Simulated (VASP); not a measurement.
# ZrPbO3 (Pm-3m) in VASP: further runs

Runs on ZrPbO3. Level: PBEsol. Tasks: single point.

All numbers are computed with VASP 6.6.1; they aren't measurements. Logs are shortened: lines on timing, memory, paths and dates and some standing lists are left out, and cuts for length are marked.

**1. The cell of the first run**

Symmetry: Pm-3m, No. 221, cubic system. The conventional cell has a = 4.209 Å, b = 4.209 Å, c = 4.209 Å, α = 90.00°, β = 90.00°, γ = 90.00°. Zr (site symmetry m-3m) has 6 O at 2.10 Å within 2.8 Å. Pb (site symmetry m-3m) has 12 O at 2.98 Å and 8 Zr at 3.65 Å within 3.9 Å. O (site symmetry 4/mmm) has 2 Zr at 2.10 Å within 2.8 Å.

**2. Single point, PBEsol**

INCAR

```
SYSTEM = ZrPbO3
PREC = Accurate
ENCUT = 520
EDIFF = 1E-6
ISMEAR = 0
SIGMA = 0.05
LREAL = .FALSE.
LASPH = .TRUE.
NELM = 100
ALGO = Normal
ISIF = 2
LWAVE = .FALSE.
LCHARG = .FALSE.
GGA = PS
NBANDS = 30
```

KPOINTS

```
regular mesh
0
G
  6 6 6
  0 0 0
```

POSCAR

```
ZrPbO3
1.0
    4.2089330000      0.0000000000      0.0000000000
    0.0000000000      4.2089330000      0.0000000000
    0.0000000000      0.0000000000      4.2089330000
Zr Pb O
1 1 3
Direct
    0.0000000000      0.0000000000      0.0000000000
    0.5000000000      0.5000000000      0.5000000000
    0.5000000000      0.0000000000      0.0000000000
    0.0000000000      0.0000000000      0.5000000000
    0.0000000000      0.5000000000      0.0000000000
```

Potentials or basis: VASP PAW PBE potentials, release 64 (Zr_sv, Pb_d, O).

Started as:

```sh
$ cat potpaw_PBE.64/Zr_sv/POTCAR potpaw_PBE.64/Pb_d/POTCAR potpaw_PBE.64/O/POTCAR > POTCAR
$ mpirun -np 1 vasp_std > vasp.out
```

OUTCAR:

```text
SYSTEM = ZrPbO3
   PREC = Accurate
   ENCUT = 520
   EDIFF = 1E-6
   ISMEAR = 0
   LREAL = .FALSE.
   LASPH = .TRUE.
   NELM = 100
   ISIF = 2
   GGA = PS

 ion  position               nearest neighbor table
   1  0.000  0.000  0.000-   3 2.10   4 2.10   5 2.10   4 2.10   5 2.10   3 2.10   2 3.65   2 3.65
                             2 3.65   2 3.65   2 3.65   2 3.65   2 3.65   2 3.65
   2  0.500  0.500  0.500-   3 2.98   4 2.98   5 2.98   3 2.98   5 2.98   3 2.98   4 2.98   3 2.98
                             4 2.98   5 2.98   5 2.98   4 2.98   1 3.65   1 3.65   1 3.65   1 3.65
   3  0.500  0.000  0.000-   1 2.10   1 2.10   2 2.98   2 2.98   2 2.98   2 2.98
   4  0.000  0.000  0.500-   1 2.10   1 2.10   2 2.98   2 2.98   2 2.98   2 2.98
   5  0.000  0.500  0.000-   1 2.10   1 2.10   2 2.98   2 2.98   2 2.98   2 2.98

  LATTYP: Found a simple cubic cell.
 ALAT       =     4.2089330000

  Lattice vectors:

 A1 = (   4.2089330000,   0.0000000000,   0.0000000000)
 A2 = (   0.0000000000,   4.2089330000,   0.0000000000)
 A3 = (   0.0000000000,   0.0000000000,   4.2089330000)

Analysis of symmetry for initial positions (statically):
=====================================================================
 Subroutine PRICEL returns:
 Original cell was already a primitive cell.

 Routine SETGRP: Setting up the symmetry group for a
 simple cubic supercell.

 Subroutine GETGRP returns: Found 48 space group operations
 (whereof 48 operations were pure point group operations)
 out of a pool of 48 trial point group operations.

The static configuration has the point symmetry O_h .

Analysis of symmetry for dynamics (positions and initial velocities):
=====================================================================
 Subroutine PRICEL returns:
 Original cell was already a primitive cell.

 Routine SETGRP: Setting up the symmetry group for a
 simple cubic supercell.

 Subroutine GETGRP returns: Found 48 space group operations
 (whereof 48 operations were pure point group operations)
 out of a pool of 48 trial point group operations.

The dynamic configuration has the point symmetry O_h .

 Subroutine INISYM returns: Found 48 space group operations
 (whereof 48 operations are pure point group operations),
 and found     1 'primitive' translations

----------------------------------------------------------------------------------------

                                     Primitive cell

  volume of cell :      74.5617

  direct lattice vectors                    reciprocal lattice vectors
     4.208933000  0.000000000  0.000000000     0.237589907  0.000000000  0.000000000
     0.000000000  4.208933000  0.000000000     0.000000000  0.237589907  0.000000000
     0.000000000  0.000000000  4.208933000     0.000000000  0.000000000  0.237589907

  length of vectors
     4.208933000  4.208933000  4.208933000     0.237589907  0.237589907  0.237589907

  position of ions in fractional coordinates (direct lattice)
     0.000000000  0.000000000  0.000000000
     0.500000000  0.500000000  0.500000000
     0.500000000  0.000000000  0.000000000
     0.000000000  0.000000000  0.500000000
     0.000000000  0.500000000  0.000000000

  ion indices of the primitive-cell ions
   primitive index   ion index
                 1           1
                 2           2
                 3           3
                 4           4
                 5           5

----------------------------------------------------------------------------------------

 KPOINTS: regular mesh

Automatic generation of k-mesh.
 Grid dimensions read from file:
 generate k-points for:    6    6    6

 Generating k-lattice:

  Cartesian coordinates                     Fractional coordinates (reciprocal lattice)
     0.039598318  0.000000000  0.000000000     0.166666667  0.000000000  0.000000000
     0.000000000  0.039598318  0.000000000     0.000000000  0.166666667  0.000000000
     0.000000000  0.000000000  0.039598318     0.000000000  0.000000000  0.166666667

  Length of vectors
     0.039598318  0.039598318  0.039598318

  Shift w.r.t. Gamma in fractional coordinates (k-lattice)
     0.000000000  0.000000000  0.000000000

 Subroutine IBZKPT returns following result:
 ===========================================

 Found     20 irreducible k-points:

 Following reciprocal coordinates:
            Coordinates               Weight
  0.000000  0.000000  0.000000      1.000000
  0.166667  0.000000  0.000000      6.000000
  0.333333  0.000000  0.000000      6.000000
  0.500000  0.000000  0.000000      3.000000
  0.166667  0.166667  0.000000     12.000000
  0.333333  0.166667  0.000000     24.000000
[... 12 lines left out ...]
  0.500000  0.500000  0.333333      6.000000
  0.500000  0.500000  0.500000      1.000000
   k-points           NKPTS =     20   k-points in BZ     NKDIM =     20   number of bands    NBANDS=     30
   number of dos      NEDOS =    301   number of ions     NIONS =      5
   total plane-waves  NPLWV =  32768
   dimension x,y,z NGX =    32 NGY =   32 NGZ =   32
   dimension x,y,z NGXF=    64 NGYF=   64 NGZF=   64
   ions per type =               1   1   3
   NGX,Y,Z   is equivalent  to a cutoff of  12.64, 12.64, 12.64 a.u.
   NGXF,Y,Z  is equivalent  to a cutoff of  25.28, 25.28, 25.28 a.u.
 SYSTEM =  ZrPbO3
   PREC   = accura    normal or accurate (medium, high low for compatibility)
   ISTART =      0    job   : 0-new  1-cont  2-samecut
   ICHARG =      2    charge: 1-file 2-atom 10-const
   ISPIN  =      1    spin polarized calculation?
   LNONCOLLINEAR =      F non collinear calculations
   LSORBIT =      F    spin-orbit coupling
   LASPH  =      T    aspherical Exc in radial PAW
   ENCUT  =  520.0 eV  38.22 Ry    6.18 a.u.   7.83  7.83  7.83*2*pi/ulx,y,z
   NELM   =    100;   NELMIN=  2; NELMDL= -5     # of ELM steps
   EDIFF  = 0.1E-05   stopping-criterion for ELM
   LREAL  =      F    real-space projection
   EDIFFG = 0.1E-04   stopping-criterion for IOM
   NSW    =      0    number of steps for IOM
   IBRION =     -1    ionic relax: 0-MD 1-quasi-New 2-CG
   NFREE  =      0    steps in history (QN), initial steepest desc. (CG)
   ISIF   =      2    stress and relaxation
   ISYM   =      2    0-nonsym 1-usesym 2-fastsym
   POTIM  = 0.5000    time-step for ionic-motion
   TEBEG  =    0.0;   TEEND  =   0.0 temperature during run
   PSTRESS=    0.0 pullay stress
   NELECT =      44.0000    total number of electrons
   NUPDOWN=      -1.0000    fix difference up-down
   EMIN   =  10.00;   EMAX   =-10.00  energy-range for DOS
   EFERMI =   0.00;   METHOD = LEGACY
   ISMEAR =     0;   SIGMA  =   0.05  broadening in eV -4-tet -1-fermi 0-gaus
   EFERMI_NEDOS =   21; number of points for ismear=-14 and -15
   IALGO  =     38    algorithm
   IMIX   =      4    mixing-type and parameters
     AMIX     =   0.40;   BMIX     =  1.00
     AMIX_MAG =   1.60;   BMIX_MAG =  1.00
  volume/ion in A,a.u.               =      14.91       100.63
  Fermi-wavevector in a.u.,A,eV,Ry     =   1.373158  2.594892 25.654625  1.885562
  Thomas-Fermi vector in A             =   2.498700
   LORBIT       =      0    0 simple, 1 ext, 2 COOP (PROOUT), +10 PAW based schemes
   GGA     = PS    functional components
   LHFCALC =     F    Hartree Fock is set to
   AEXX    =    0.0000 exact exchange contribution
   IVDW    =     0    specifies the selected vdW correction
   LEPSILON=     F    determine dielectric tensor
   LRPA    =     F    only Hartree local field effects (RPA)
 non-spin polarized calculation
 Gauss-broadening in eV      SIGMA  =   0.05
  energy-cutoff  :      520.00
  volume of cell :       74.56
 maximum number of plane-waves:      2028
 NGX is ok and might be reduce to    32
   NGX = 15   NGY = 15   NGZ = 15

 number of electron      43.9999989 magnetization

 Free energy of the ion-electron system (eV)
  ---------------------------------------------------
  ext. energy  EPLUGINS =         0.00000000
  ---------------------------------------------------
  free energy    TOTEN  =       -41.01825043 eV

  energy without entropy =      -41.01825043  energy(sigma->0) =      -41.01825043

 E-fermi :   5.3392     XC(G=0): -11.0288

 val. band max:        4.9466463371   @ k =   0.5000   0.5000   0.0000
 cond. band min:       7.1342702901   @ k =   0.5000   0.0000   0.0000
 fundamental gap:      2.1876239530
 Fermi energy:         5.3391634559

 k-point     1 :       0.0000    0.0000    0.0000
  band No.  band energies     occupation
      1     -42.0944      2.00000
      2     -20.2676      2.00000
      3     -20.2676      2.00000
      4     -20.2676      2.00000
      5     -11.6390      2.00000
      6     -11.2888      2.00000
[... 22 lines left out ...]
     29      12.0957      0.00000
     30      12.0957      0.00000

 k-point     2 :       0.1667    0.0000    0.0000
  band No.  band energies     occupation
      1     -42.0937      2.00000
      2     -20.3291      2.00000
      3     -20.2662      2.00000
      4     -20.2662      2.00000
      5     -11.5399      2.00000
      6     -11.2486      2.00000
[... 22 lines left out ...]
     29      12.1321      0.00000
     30      12.9610      0.00000

 k-point     3 :       0.3333    0.0000    0.0000
  band No.  band energies     occupation
      1     -42.0921      2.00000
      2     -20.4471      2.00000
      3     -20.2634      2.00000
      4     -20.2634      2.00000
      5     -11.4171      2.00000
      6     -11.1426      2.00000
[... 22 lines left out ...]
     29      12.1865      0.00000
     30      14.1787      0.00000

 k-point     4 :       0.5000    0.0000    0.0000
  band No.  band energies     occupation
      1     -42.0913      2.00000
      2     -20.5038      2.00000
      3     -20.2620      2.00000
      4     -20.2620      2.00000
      5     -11.3701      2.00000
      6     -11.0505      2.00000
[... 22 lines left out ...]
     29      12.2073      0.00000
     30      14.6061      0.00000

 k-point     5 :       0.1667    0.1667    0.0000
  band No.  band energies     occupation
      1     -42.0929      2.00000
      2     -20.3284      2.00000
      3     -20.3265      2.00000
      4     -20.2647      2.00000
      5     -11.4444      2.00000
      6     -11.1575      2.00000
[... 22 lines left out ...]
     29      12.5516      0.00000
     30      13.4077      0.00000
[... 394 lines left out ...]
     29      15.5401      0.00000
     30      15.5401      0.00000

 k-point    18 :       0.5000    0.3333    0.3333
  band No.  band energies     occupation
      1     -42.0867      2.00000
      2     -20.4922      2.00000
      3     -20.4348      2.00000
      4     -20.4341      2.00000
      5     -11.0617      2.00000
      6     -11.0236      2.00000
[... 22 lines left out ...]
     29      15.2445      0.00000
     30      16.1445      0.00000

 k-point    19 :       0.5000    0.5000    0.3333
  band No.  band energies     occupation
      1     -42.0859      2.00000
      2     -20.4904      2.00000
      3     -20.4904      2.00000
      4     -20.4328      2.00000
      5     -11.0867      2.00000
      6     -10.9807      2.00000
[... 22 lines left out ...]
     29      15.0367      0.00000
     30      16.0851      0.00000

 k-point    20 :       0.5000    0.5000    0.5000
  band No.  band energies     occupation
      1     -42.0852      2.00000
      2     -20.4889      2.00000
      3     -20.4889      2.00000
      4     -20.4889      2.00000
      5     -11.0172      2.00000
      6     -11.0172      2.00000
[... 22 lines left out ...]
     29      15.0684      0.00000
     30      15.0684      0.00000

------------------------ aborting loop because EDIFF is reached ----------------------------------------

  FORCE on cell =-STRESS in cart. coord.  units (eV):
  Direction    XX          YY          ZZ          XY          YZ          ZX
  --------------------------------------------------------------------------------------
  -------------------------------------------------------------------------------------
  Total       -3.3745409     -3.3745409     -3.3745409     -0.0000000     -0.0000000     -0.0000000
  in kB      -72.5118926    -72.5118926    -72.5118926     -0.0000000     -0.0000000     -0.0000000
  external PRESSURE =     -72.5118926 kB  Pullay stress =       0.0000000 kB

 VOLUME and BASIS-vectors are now :
 -----------------------------------------------------------------------------
  energy-cutoff  :      520.00
  volume of cell :       74.56
      direct lattice vectors                 reciprocal lattice vectors
     4.208933000  0.000000000  0.000000000     0.237589907  0.000000000  0.000000000
     0.000000000  4.208933000  0.000000000     0.000000000  0.237589907  0.000000000
     0.000000000  0.000000000  4.208933000     0.000000000  0.000000000  0.237589907

 POSITION                                       TOTAL-FORCE (eV/Angst)
 -----------------------------------------------------------------------------------
      0.00000      0.00000      0.00000         0.000000      0.000000      0.000000
      2.10447      2.10447      2.10447         0.000000      0.000000      0.000000
      2.10447      0.00000      0.00000         0.000000      0.000000      0.000000
      0.00000      0.00000      2.10447         0.000000      0.000000      0.000000
      0.00000      2.10447      0.00000         0.000000      0.000000      0.000000
 -----------------------------------------------------------------------------------
    total drift:                                0.000000      0.000000     -0.000000

  FREE ENERGIE OF THE ION-ELECTRON SYSTEM (eV)
  ---------------------------------------------------
  free  energy   TOTEN  =       -41.0182504344 eV

  energy  without entropy=      -41.0182504344  energy(sigma->0) =      -41.01825043
```

Wall time 36 s (1 thread of AMD EPYC 7R43 (Zen 3), shared host); peak memory 0.16 GiB.

Results:

| Quantity | Value |
| --- | --- |
| Free energy | -41.0183 eV |
| Pressure | -7.3 GPa |
| Band gap on the k mesh | 2.19 eV, indirect (least direct gap 2.33 eV) |

Caveat: the PAW data sets were made with another functional, which shifts forces and pressure a little; spin-orbit coupling is left out, which moves the levels of the heavy elements. A k mesh can miss the band edges.

**3. Single point, PBEsol**

INCAR

```
ALGO = Normal
EDIFF = 1E-6
ENCUT = 520
GGA = PS
ISIF = 2
ISMEAR = 0
LASPH = True
LCHARG = True
LELF = True
LREAL = False
LVHAR = True
LWAVE = False
NBANDS = 30
NELM = 100
PREC = Accurate
SIGMA = 0.05
```

KPOINTS

```
k-points
0
Gamma
  8 8 8
```

POSCAR is that of step 2.

Potentials or basis: VASP PAW PBE potentials, release 64 (Zr_sv, Pb_d, O).

Started as:

```sh
$ cat potpaw_PBE.64/Zr_sv/POTCAR potpaw_PBE.64/Pb_d/POTCAR potpaw_PBE.64/O/POTCAR > POTCAR
$ mpirun -np 1 vasp_std > vasp.out
```

OUTCAR:

```text
EDIFF = 1E-6
   ENCUT = 520
   GGA = PS
   ISIF = 2
   ISMEAR = 0
   LASPH = True
   LREAL = False
   NELM = 100
   PREC = Accurate

 ion  position               nearest neighbor table
   1  0.000  0.000  0.000-   3 2.10   4 2.10   5 2.10   4 2.10   5 2.10   3 2.10   2 3.65   2 3.65
                             2 3.65   2 3.65   2 3.65   2 3.65   2 3.65   2 3.65
   2  0.500  0.500  0.500-   3 2.98   4 2.98   5 2.98   3 2.98   5 2.98   3 2.98   4 2.98   3 2.98
                             4 2.98   5 2.98   5 2.98   4 2.98   1 3.65   1 3.65   1 3.65   1 3.65
   3  0.500  0.000  0.000-   1 2.10   1 2.10   2 2.98   2 2.98   2 2.98   2 2.98
   4  0.000  0.000  0.500-   1 2.10   1 2.10   2 2.98   2 2.98   2 2.98   2 2.98
   5  0.000  0.500  0.000-   1 2.10   1 2.10   2 2.98   2 2.98   2 2.98   2 2.98

  LATTYP: Found a simple cubic cell.
 ALAT       =     4.2089330000

  Lattice vectors:

 A1 = (   4.2089330000,   0.0000000000,   0.0000000000)
 A2 = (   0.0000000000,   4.2089330000,   0.0000000000)
 A3 = (   0.0000000000,   0.0000000000,   4.2089330000)

Analysis of symmetry for initial positions (statically):
[... 184 lines left out ...]
 fundamental gap:      2.1878192059
 Fermi energy:         5.1525151891

 k-point     1 :       0.0000    0.0000    0.0000
  band No.  band energies     occupation
      1     -42.0942      2.00000
      2     -20.2674      2.00000
      3     -20.2674      2.00000
      4     -20.2674      2.00000
      5     -11.6392      2.00000
      6     -11.2889      2.00000
[... 781 lines left out ...]
     29      13.5769      0.00000
     30      16.4032      0.00000

 [... further k-points ...]

------------------------ aborting loop because EDIFF is reached ----------------------------------------

  FORCE on cell =-STRESS in cart. coord.  units (eV):
  Direction    XX          YY          ZZ          XY          YZ          ZX
  --------------------------------------------------------------------------------------
  -------------------------------------------------------------------------------------
  Total       -3.3748458     -3.3748458     -3.3748458     -0.0000000     -0.0000000     -0.0000000
  in kB      -72.5184435    -72.5184435    -72.5184435     -0.0000000     -0.0000000     -0.0000000
  external PRESSURE =     -72.5184435 kB  Pullay stress =       0.0000000 kB

 VOLUME and BASIS-vectors are now :
 -----------------------------------------------------------------------------
  energy-cutoff  :      520.00
  volume of cell :       74.56
      direct lattice vectors                 reciprocal lattice vectors
     4.208933000  0.000000000  0.000000000     0.237589907  0.000000000  0.000000000
     0.000000000  4.208933000  0.000000000     0.000000000  0.237589907  0.000000000
     0.000000000  0.000000000  4.208933000     0.000000000  0.000000000  0.237589907

 POSITION                                       TOTAL-FORCE (eV/Angst)
 -----------------------------------------------------------------------------------
      0.00000      0.00000      0.00000         0.000000      0.000000      0.000000
      2.10447      2.10447      2.10447         0.000000      0.000000      0.000000
      2.10447      0.00000      0.00000         0.000000      0.000000      0.000000
      0.00000      0.00000      2.10447         0.000000      0.000000      0.000000
      0.00000      2.10447      0.00000         0.000000      0.000000      0.000000
 -----------------------------------------------------------------------------------
    total drift:                                0.000000      0.000000     -0.000000

  FREE ENERGIE OF THE ION-ELECTRON SYSTEM (eV)
  ---------------------------------------------------
  free  energy   TOTEN  =       -41.0187350357 eV

  energy  without entropy=      -41.0187350357  energy(sigma->0) =      -41.01873504
```

Run time: 64 s. Hardware: 1 thread of AMD EPYC 7R43 (Zen 3), shared host; peak memory 0.19 GiB.

Results:

```
Free energy            : -41.0187 eV
Pressure               : -7.3 GPa
Band gap on the k mesh : 2.19 eV, indirect (least direct gap 2.33 eV)
```

Levels at points of the mesh, in eV from the valence-band top:
```
           k point  band 18  band 19  band 20  band 21  band 22  band 23  band 24  band 25  band 26  band 27
(0.00, 0.00, 0.00)    -0.96    -0.96    -0.47    -0.47    -0.47     3.54     3.54     3.54     6.11     6.11
(0.50, 0.00, 0.00)    -1.55    -1.20    -0.49    -0.49    -0.15     2.19     3.59     4.84     4.84     6.29
(0.50, 0.50, 0.00)    -1.99    -1.99    -1.68    -0.88     0.00     4.12     4.20     4.20     5.62     5.62
(0.50, 0.50, 0.50)    -3.77    -3.53    -0.02    -0.02    -0.02     5.38     5.38     5.38     6.87     6.87
```

Caveat: the PAW data sets were made with another functional, which shifts forces and pressure a little; spin-orbit coupling is left out, which moves the levels of the heavy elements. A k mesh can miss the band edges.
